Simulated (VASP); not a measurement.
# Ti4NO8 in VASP: further runs

Ti4NO8 is run at these levels: PBE; tasks: single point.

Everything below comes from runs of VASP 6.6.1. Logs are shortened: lines on timing, memory, paths and dates and some standing lists are left out, and cuts for length are marked.

## (1) The cell of the first run

The cell holds a slab with vacuum, 26 atoms: a = 5.353 Å, b = 10.244 Å, c = 18.050 Å, α = 90.00°, β = 90.00°, γ = 105.14°.

## (2) Single point, PBE

File INCAR:

```
SYSTEM = Ti4NO8
PREC = Accurate
ENCUT = 520
EDIFF = 1E-6
ISMEAR = -1
SIGMA = 0.05
LREAL = Auto
LASPH = .TRUE.
NELM = 60
ALGO = Normal
ISIF = 2
LWAVE = .FALSE.
LCHARG = .FALSE.
GGA = PE
NBANDS = 120
```

File KPOINTS:

```
regular mesh
0
G
  2 1 1
  0 0 0
```

File POSCAR:

```
Ti4NO8
1.0
    5.3527980000      0.0000000000      0.0000000000
   -2.6763990000      9.8886750000      0.0000000000
    0.0000000000      0.0000000000     18.0503930000
Ti O N
8 16 2
Direct
    0.0000000000      0.0000000000      0.0554004558
    0.6185280387      0.8132029822      0.1579743998
    0.2683119832      0.5366239663      0.1267728631
    0.3841586131      0.2683170394      0.0910838894
    0.5382477617      0.1026123318      0.2392634886
    0.1467583380      0.8449665906      0.2932900131
    0.7681184246      0.5632503849      0.2707364876
    1.0076197225      0.3495311556      0.2688085517
    0.9026122658      0.8052241579      0.0853998027
    0.4983426737      0.5929712525      0.1977242268
    0.7498547251      0.9997092634      0.1324569498
    0.3657011683      0.7314023365      0.0967679762
    0.1167768829      0.3026391301      0.1361133799
    0.2867694280      0.0735386692      0.1210832362
    0.4815427419      0.4630852971      0.0610845426
    0.5788767491      0.2826971258      0.1660462462
    0.4607048205      0.8785909133      0.2376347152
    0.0455995357      0.6845709865      0.3350176365
    0.2425490847      0.0364356195      0.2945863838
    0.8639351415      0.7956475463      0.2360225619
    0.7912721694      0.4395533274      0.3241092867
    0.8510966429      0.1620641795      0.2804925078
   -0.0272699809      0.5219809530      0.1918406984
    0.3099430169      0.4100144863      0.2934174342
    0.4661825096      0.2770441945      0.4767430825
    0.3722784182      0.1682227396      0.4686767762
```

Potentials or basis: VASP PAW PBE potentials, release 64 (Ti_sv, O, N).

Launch:

```console
> cat potpaw_PBE.64/Ti_sv/POTCAR potpaw_PBE.64/O/POTCAR potpaw_PBE.64/N/POTCAR > POTCAR
> mpirun -np 1 vasp_std > vasp.out
```

OUTCAR:

```text
SYSTEM = Ti4NO8
   PREC = Accurate
   ENCUT = 520
   EDIFF = 1E-6
   ISMEAR = -1
   LREAL = Auto
   LASPH = .TRUE.
   NELM = 60
   ISIF = 2
   GGA = PE

 ion  position               nearest neighbor table
   1  0.000  0.000  0.055-  14 1.93  11 1.93   9 2.00
   2  0.619  0.813  0.158-  12 1.78  17 1.88  11 1.91  20 1.97   9 2.02  10 2.29
   3  0.268  0.537  0.127-  10 1.77  15 1.93  23 1.94  12 2.00  13 2.33
   4  0.384  0.268  0.091-  16 1.69  13 1.76  15 2.00  14 2.00
   5  0.538  0.103  0.239-  22 1.79  19 1.84  17 2.22  16 2.23
   6  0.147  0.845  0.293-  18 1.76  20 1.79  19 1.89  17 1.91
   7  0.768  0.563  0.271-  21 1.62  23 1.91  18 2.03  10 2.04  20 2.38   8 2.81
   8  0.008  0.350  0.269-  24 1.64  22 1.90  21 1.94  23 2.29   7 2.81
   9  0.903  0.805  0.085-   1 2.00   2 2.02
  10  0.498  0.593  0.198-   3 1.77   7 2.04   2 2.29
  11  0.750  1.000  0.132-   2 1.91   1 1.93
  12  0.366  0.731  0.097-   2 1.78   3 2.00
  13  0.117  0.303  0.136-   4 1.76   3 2.33
  14  0.287  0.074  0.121-   1 1.93   4 2.00
  15  0.482  0.463  0.061-   3 1.93   4 2.00
  16  0.579  0.283  0.166-   4 1.69   5 2.23
  17  0.461  0.879  0.238-   2 1.88   6 1.91   5 2.22
  18  0.046  0.685  0.335-   6 1.76   7 2.03
  19  0.243  0.036  0.295-   5 1.84   6 1.89
  20  0.864  0.796  0.236-   6 1.79   2 1.97   7 2.38
  21  0.791  0.440  0.324-   7 1.62   8 1.94
  22  0.851  0.162  0.280-   5 1.79   8 1.90
  23  0.973  0.522  0.192-   7 1.91   3 1.94   8 2.29
  24  0.310  0.410  0.293-   8 1.64
  25  0.466  0.277  0.477-  26 1.11
  26  0.372  0.168  0.469-  25 1.11

  LATTYP: Found a base centered orthorhombic cell.
 ALAT       =     5.3527980000
 B/A-ratio  =     3.6947686051
 C/A-ratio  =     3.3721416351

  Lattice vectors:

 A1 = (   2.6763990000,  -9.8886750000,   0.0000000000)
 A2 = (   2.6763990000,   9.8886750000,   0.0000000000)
 A3 = (   0.0000000000,   0.0000000000,  18.0503930000)

Analysis of symmetry for initial positions (statically):
=====================================================================
 Subroutine PRICEL returns:
 Original cell was already a primitive cell.

 Routine SETGRP: Setting up the symmetry group for a
 base centered orthorhombic supercell.

 Subroutine GETGRP returns: Found  1 space group operations
 (whereof  1 operations were pure point group operations)
 out of a pool of  8 trial point group operations.

The static configuration has the point symmetry C_1 .

Analysis of symmetry for dynamics (positions and initial velocities):
=====================================================================
 Subroutine PRICEL returns:
 Original cell was already a primitive cell.

 Routine SETGRP: Setting up the symmetry group for a
 base centered orthorhombic supercell.

 Subroutine GETGRP returns: Found  1 space group operations
 (whereof  1 operations were pure point group operations)
 out of a pool of  8 trial point group operations.

The dynamic configuration has the point symmetry C_1 .

 Subroutine INISYM returns: Found  1 space group operations
 (whereof  1 operations are pure point group operations),
 and found     1 'primitive' translations

----------------------------------------------------------------------------------------

                                     Primitive cell

  volume of cell :     955.4448

  direct lattice vectors                    reciprocal lattice vectors
     5.352798000  0.000000000  0.000000000     0.186818184  0.050562891  0.000000000
    -2.676399000  9.888675000  0.000000000     0.000000000  0.101125783  0.000000000
     0.000000000  0.000000000 18.050393000     0.000000000  0.000000000  0.055400456

[... 83 lines left out ...]
|           W    W    AA    RRRRR   N    N  II  N    N   GGGG   !!!           |
|           W    W   A  A   R    R  NN   N  II  NN   N  G    G  !!!           |
|           W    W  A    A  R    R  N N  N  II  N N  N  G       !!!           |
|           W WW W  AAAAAA  RRRRR   N  N N  II  N  N N  G  GGG   !            |
|           WW  WW  A    A  R   R   N   NN  II  N   NN  G    G                |
|           W    W  A    A  R    R  N    N  II  N    N   GGGG   !!!           |
|                                                                             |
|     Your reciprocal lattice and k-lattice belong to different lattice       |
|     classes:                                                                |
|                                                                             |
|        The reciprocal lattice is base centered orthorhombic,                |
|        whereas your k-lattice is simple monoclinic.                         |
|                                                                             |
|     Results are often still useful ...                                      |
|                                                                             |
 -----------------------------------------------------------------------------

 WARNING: IBZKPT: internal override: KBLOWUP is changed to .FALSE.
      ... skipping the blow-up phase ...

 Subroutine IBZKPT returns following result:
 ===========================================

 Found      2 irreducible k-points:

 Following reciprocal coordinates:
            Coordinates               Weight
  0.000000  0.000000  0.000000      1.000000
  0.500000  0.000000  0.000000      1.000000
   k-points           NKPTS =      2   k-points in BZ     NKDIM =      2   number of bands    NBANDS=    120
   number of dos      NEDOS =    301   number of ions     NIONS =     26
   total plane-waves  NPLWV = 448000
   dimension x,y,z NGX =    40 NGY =   80 NGZ =  140
   dimension x,y,z NGXF=    80 NGYF=  160 NGZF=  280
   ions per type =               8  16   2
   NGX,Y,Z   is equivalent  to a cutoff of  12.42, 12.98, 12.89 a.u.
   NGXF,Y,Z  is equivalent  to a cutoff of  24.85, 25.96, 25.79 a.u.
 SYSTEM =  Ti4NO8
   PREC   = accura    normal or accurate (medium, high low for compatibility)
   ISTART =      0    job   : 0-new  1-cont  2-samecut
   ICHARG =      2    charge: 1-file 2-atom 10-const
   ISPIN  =      1    spin polarized calculation?
   LNONCOLLINEAR =      F non collinear calculations
   LSORBIT =      F    spin-orbit coupling
   LASPH  =      T    aspherical Exc in radial PAW
   ENCUT  =  520.0 eV  38.22 Ry    6.18 a.u.   9.95 19.05 33.56*2*pi/ulx,y,z
   NELM   =     60;   NELMIN=  2; NELMDL= -5     # of ELM steps
   EDIFF  = 0.1E-05   stopping-criterion for ELM
   LREAL  =      T    real-space projection
   EDIFFG = 0.1E-04   stopping-criterion for IOM
   NSW    =      0    number of steps for IOM
   IBRION =     -1    ionic relax: 0-MD 1-quasi-New 2-CG
   NFREE  =      0    steps in history (QN), initial steepest desc. (CG)
   ISIF   =      2    stress and relaxation
   ISYM   =      2    0-nonsym 1-usesym 2-fastsym
   POTIM  = 0.5000    time-step for ionic-motion
   TEBEG  =    0.0;   TEEND  =   0.0 temperature during run
   PSTRESS=    0.0 pullay stress
   NELECT =     202.0000    total number of electrons
   NUPDOWN=      -1.0000    fix difference up-down
   EMIN   =  10.00;   EMAX   =-10.00  energy-range for DOS
   EFERMI =   0.00;   METHOD = LEGACY
   ISMEAR =    -1;   SIGMA  =   0.05  broadening in eV -4-tet -1-fermi 0-gaus
   EFERMI_NEDOS =   21; number of points for ismear=-14 and -15
   IALGO  =     38    algorithm
   IMIX   =      4    mixing-type and parameters
     AMIX     =   0.40;   BMIX     =  1.00
     AMIX_MAG =   1.60;   BMIX_MAG =  1.00
  volume/ion in A,a.u.               =      36.75       247.99
  Fermi-wavevector in a.u.,A,eV,Ry     =   0.975267  1.842987 12.941116  0.951145
  Thomas-Fermi vector in A             =   2.105793
   LORBIT       =      0    0 simple, 1 ext, 2 COOP (PROOUT), +10 PAW based schemes
   GGA     = PE    functional components
   LHFCALC =     F    Hartree Fock is set to
   AEXX    =    0.0000 exact exchange contribution
   IVDW    =     0    specifies the selected vdW correction
   LEPSILON=     F    determine dielectric tensor
   LRPA    =     F    only Hartree local field effects (RPA)
 non-spin polarized calculation
  energy-cutoff  :      520.00
  volume of cell :      955.44
 maximum number of plane-waves:     25770
 NGX is ok and might be reduce to    40
   NGX = 19   NGY = 39   NGZ = 67

 number of electron     201.9999992 magnetization

 Free energy of the ion-electron system (eV)
  ---------------------------------------------------
  ext. energy  EPLUGINS =         0.00000000
  ---------------------------------------------------
  free energy    TOTEN  =      -216.35714566 eV

  energy without entropy =     -216.35682187  energy(sigma->0) =     -216.35698376

 E-fermi :  -2.3512     XC(G=0):  -4.3301

 val. band max:       -2.7736707600   @ k =   0.0000   0.0000   0.0000
 cond. band min:      -1.9509890903   @ k =   0.0000   0.0000   0.0000
 fundamental gap:      0.8226816696
 Fermi energy:        -2.3512429873

 k-point     1 :       0.0000    0.0000    0.0000
  band No.  band energies     occupation
      1     -60.3516      2.00000
      2     -59.8894      2.00000
      3     -59.0570      2.00000
      4     -58.9414      2.00000
      5     -58.7431      2.00000
      6     -58.7305      2.00000
[... 105 lines left out ...]
    112       0.4509      0.00000
    113       0.4706      0.00000

 k-point     2 :       0.5000    0.0000    0.0000
  band No.  band energies     occupation
      1     -60.3516      2.00000
      2     -59.8894      2.00000
      3     -59.0570      2.00000
      4     -58.9414      2.00000
      5     -58.7430      2.00000
      6     -58.7305      2.00000
[... 105 lines left out ...]
    112       0.5334      0.00000
    113       0.5451      0.00000
 [bands above 113 left out]

------------------------ aborting loop because EDIFF is reached ----------------------------------------

  FORCE on cell =-STRESS in cart. coord.  units (eV):
  Direction    XX          YY          ZZ          XY          YZ          ZX
  --------------------------------------------------------------------------------------
  -------------------------------------------------------------------------------------
  Total        0.9438858     -9.3318310    -12.9848618     -5.6595806      2.1442248      6.2120356
  in kB        1.5827941    -15.6484681    -21.7742044     -9.4905026      3.5956323     10.4169096
  external PRESSURE =     -11.9466261 kB  Pullay stress =       0.0000000 kB

 VOLUME and BASIS-vectors are now :
 -----------------------------------------------------------------------------
  energy-cutoff  :      520.00
  volume of cell :      955.44
      direct lattice vectors                 reciprocal lattice vectors
     5.352798000  0.000000000  0.000000000     0.186818184  0.050562891  0.000000000
    -2.676399000  9.888675000  0.000000000     0.000000000  0.101125783  0.000000000
     0.000000000  0.000000000 18.050393000     0.000000000  0.000000000  0.055400456

 POSITION                                       TOTAL-FORCE (eV/Angst)
 -----------------------------------------------------------------------------------
      0.00000      0.00000      1.00000        -0.477771     -4.904086      7.803735
      1.13440      8.04150      2.85150         1.239238     -1.308660     -0.579308
      0.00000      5.30650      2.28830         1.746779      0.781178     -0.836830
      1.33820      2.65330      1.64410        -0.650522      3.186286      1.424961
      2.60650      1.01470      4.31880        -0.977186     -1.754430     -1.866424
     -1.47590      8.35560      5.29400        -0.447021     -0.321259     -2.166139
[... 18 lines left out ...]
      1.75390      2.73960      8.60540         0.195236      1.059016      0.162251
      1.54250      1.66350      8.45980        -0.202282     -1.061316     -0.131152
 -----------------------------------------------------------------------------------
    total drift:                                0.050367     -0.000924      0.012928

  FREE ENERGIE OF THE ION-ELECTRON SYSTEM (eV)
  ---------------------------------------------------
  free  energy   TOTEN  =      -216.3571456588 eV

  energy  without entropy=     -216.3568218654  energy(sigma->0) =     -216.35698376
```

Wall time 23 min (1 thread of Intel Xeon 8259CL, shared host); peak memory 0.92 GiB.

Results:

```yaml
Free_energy: -216.3571 eV
Largest_force: 9.229 eV/Å
Band_gap_on_the_k_mesh: 0.82 eV
```

Forces on the atoms (eV/Å):
```
Ti  -0.478 -4.904  7.804
Ti   1.239 -1.309 -0.579
Ti   1.747  0.781 -0.837
Ti  -0.651  3.186  1.425
Ti  -0.977 -1.754 -1.866
Ti  -0.447 -0.321 -2.166
Ti  -0.617  5.342 -3.629
Ti  -0.848  0.673 -2.308
O    0.150  4.140 -2.181
O    0.358  0.213  0.173
O    0.939  1.758 -2.557
O   -0.655 -1.516 -0.319
O   -0.898  0.677  0.426
O   -1.840 -1.723 -3.618
O   -0.976 -1.216  0.062
O    1.941 -1.011  2.730
O   -1.139  1.181  0.665
O   -0.070 -0.680  0.860
O    1.259  2.070  0.461
O    0.939  0.099  0.159
O    1.861 -4.517  2.490
O   -1.333 -0.338  0.264
O   -0.370 -0.802  1.773
O    0.875 -0.029  0.739
N    0.195  1.059  0.162
N   -0.202 -1.061 -0.131
```

Levels at points of the mesh, in eV from the valence-band top:
| k point | band 97 | band 98 | band 99 | band 100 | band 101 | band 102 | band 103 | band 104 | band 105 | band 106 |
| --- | --- | --- | --- | --- | --- | --- | --- | --- | --- | --- |
| (0.00, 0.00, 0.00) | -0.46 | -0.25 | -0.14 | -0.11 | 0.00 | 0.82 | 1.59 | 1.68 | 1.91 | 2.32 |
| (0.50, 0.00, 0.00) | -0.56 | -0.52 | -0.24 | -0.15 | -0.05 | 1.04 | 1.49 | 1.77 | 1.97 | 2.26 |

Caveat: the k points lie up to 0.64 Å⁻¹ apart; the standard files for N, O and F lose accuracy on very short bonds; there is no dipole correction, which matters where the two faces differ.

## (3) Single point, PBE

File INCAR:

```
SYSTEM = Ti4NO8
PREC = Accurate
ENCUT = 520
EDIFF = 1E-7
ISMEAR = -1
SIGMA = 0.05
LREAL = Auto
LASPH = .True.
NELM = 60
ALGO = Normal
ISIF = 2
LWAVE = .False.
LCHARG = .True.
GGA = PE
LELF = .True.
LVHAR = .True.
NBANDS = 120
```

File KPOINTS:

```
regular mesh
0
Gamma
  2 1 1
  0 0 0
```

File POSCAR:

```
Ti4NO8
1.0
    5.3527980000      0.0000000000      0.0000000000
   -2.6763990000      9.8886750000      0.0000000000
    0.0000000000      0.0000000000     18.0503930000
Ti O N
8 16 2
Direct
    0.0000000000      0.0000000000      0.0554004558
    0.6179876078      0.7858181202      0.1597527544
    0.2683119832      0.5366239663      0.1267728631
    0.3841586131      0.2683170394      0.0910838894
    0.5546614528      0.0939660774      0.2087489175
    0.1897308074      0.8753144380      0.2876668669
    0.8414857638      0.5493961527      0.2842154185
    1.0236936147      0.3316116669      0.2505153212
    0.9026122658      0.8052241579      0.0853998027
    0.5416587103      0.5979264158      0.1992200391
    0.7498547251      0.9997092634      0.1324569498
    0.3657011683      0.7314023365      0.0967679762
    0.0758595387      0.3174641699      0.1239197396
    0.2867694280      0.0735386692      0.1210832362
    0.4815427419      0.4630852971      0.0610845426
    0.6200405879      0.2651518024      0.1672539761
    0.4596616877      0.8379080109      0.2524931175
   -0.0086375320      0.6899812159      0.3394053526
    0.3019255285      0.0651047790      0.2743984577
    0.8861082919      0.8418620290      0.2369532896
    0.8531100676      0.3989412131      0.3277324765
    0.8514867157      0.1396041431      0.2545373943
    0.0261276532      0.5233360384      0.2049041259
    0.3327466418      0.3874330990      0.2814232355
    0.4997545593      0.2839207477      0.4350653196
    0.4789063132      0.1791544368      0.4412036901
```

Potentials or basis: VASP PAW PBE potentials, release 64 (Ti_sv, O, N).

Launch:

```console
> cat potpaw_PBE.64/Ti_sv/POTCAR potpaw_PBE.64/O/POTCAR potpaw_PBE.64/N/POTCAR > POTCAR
> mpirun -np 1 vasp_std > vasp.out
```

It took 24 min on 1 thread of Intel Xeon 8259CL, shared host; peak memory 0.93 GiB.

It converged, with:

```
Free energy            : -215.4876 eV
Largest force          : 10.919 eV/Å
Band gap on the k mesh : 0.17 eV
```

Forces on the atoms (eV/Å):
```
Ti   -1.544  -5.097   7.601
Ti    2.657   0.801   1.938
Ti    2.827   1.097   0.207
Ti   -0.543   3.848   3.258
Ti    1.467  -0.717  -0.437
Ti   -3.646  -0.977   1.203
Ti   -3.353   1.614   0.376
Ti    1.111  -0.751  -0.026
O     0.315   3.608  -2.121
O    -0.396   0.426  -1.746
O     0.672   0.423  -3.104
O    -1.562  -2.616  -0.774
O     2.786  -0.092   0.045
O    -1.972  -0.703  -3.954
O    -0.341  -2.033   0.463
O    -1.912   1.697  -1.622
O    -0.345   0.297  -1.908
O     0.707   0.733  -0.086
O    -0.364  -0.928   1.143
O     2.720   0.056  -0.287
O     0.281  -0.265  -0.116
O     0.535   0.878   0.926
O     0.245  -0.613  -0.779
O    -0.239  -0.607  -0.395
N    -1.842  10.643  -0.922
N     1.738 -10.722   1.117
```

Levels at points of the mesh, in eV from the valence-band top:
```
           k point  band 97  band 98  band 99  band 100  band 101  band 102  band 103  band 104  band 105  band 106
(0.00, 0.00, 0.00)    -0.67    -0.55    -0.42     -0.28      0.00      0.17      0.86      1.10      1.29      1.44
(0.50, 0.00, 0.00)    -0.81    -0.41    -0.38     -0.33     -0.09      0.35      0.83      1.18      1.34      1.52
```

Caveat: the k points lie up to 0.64 Å⁻¹ apart; the standard files for N, O and F lose accuracy on very short bonds; there is no dipole correction, which matters where the two faces differ; semilocal functionals underestimate gaps, and a narrow one can read as zero.

[end of part 1 of 2]
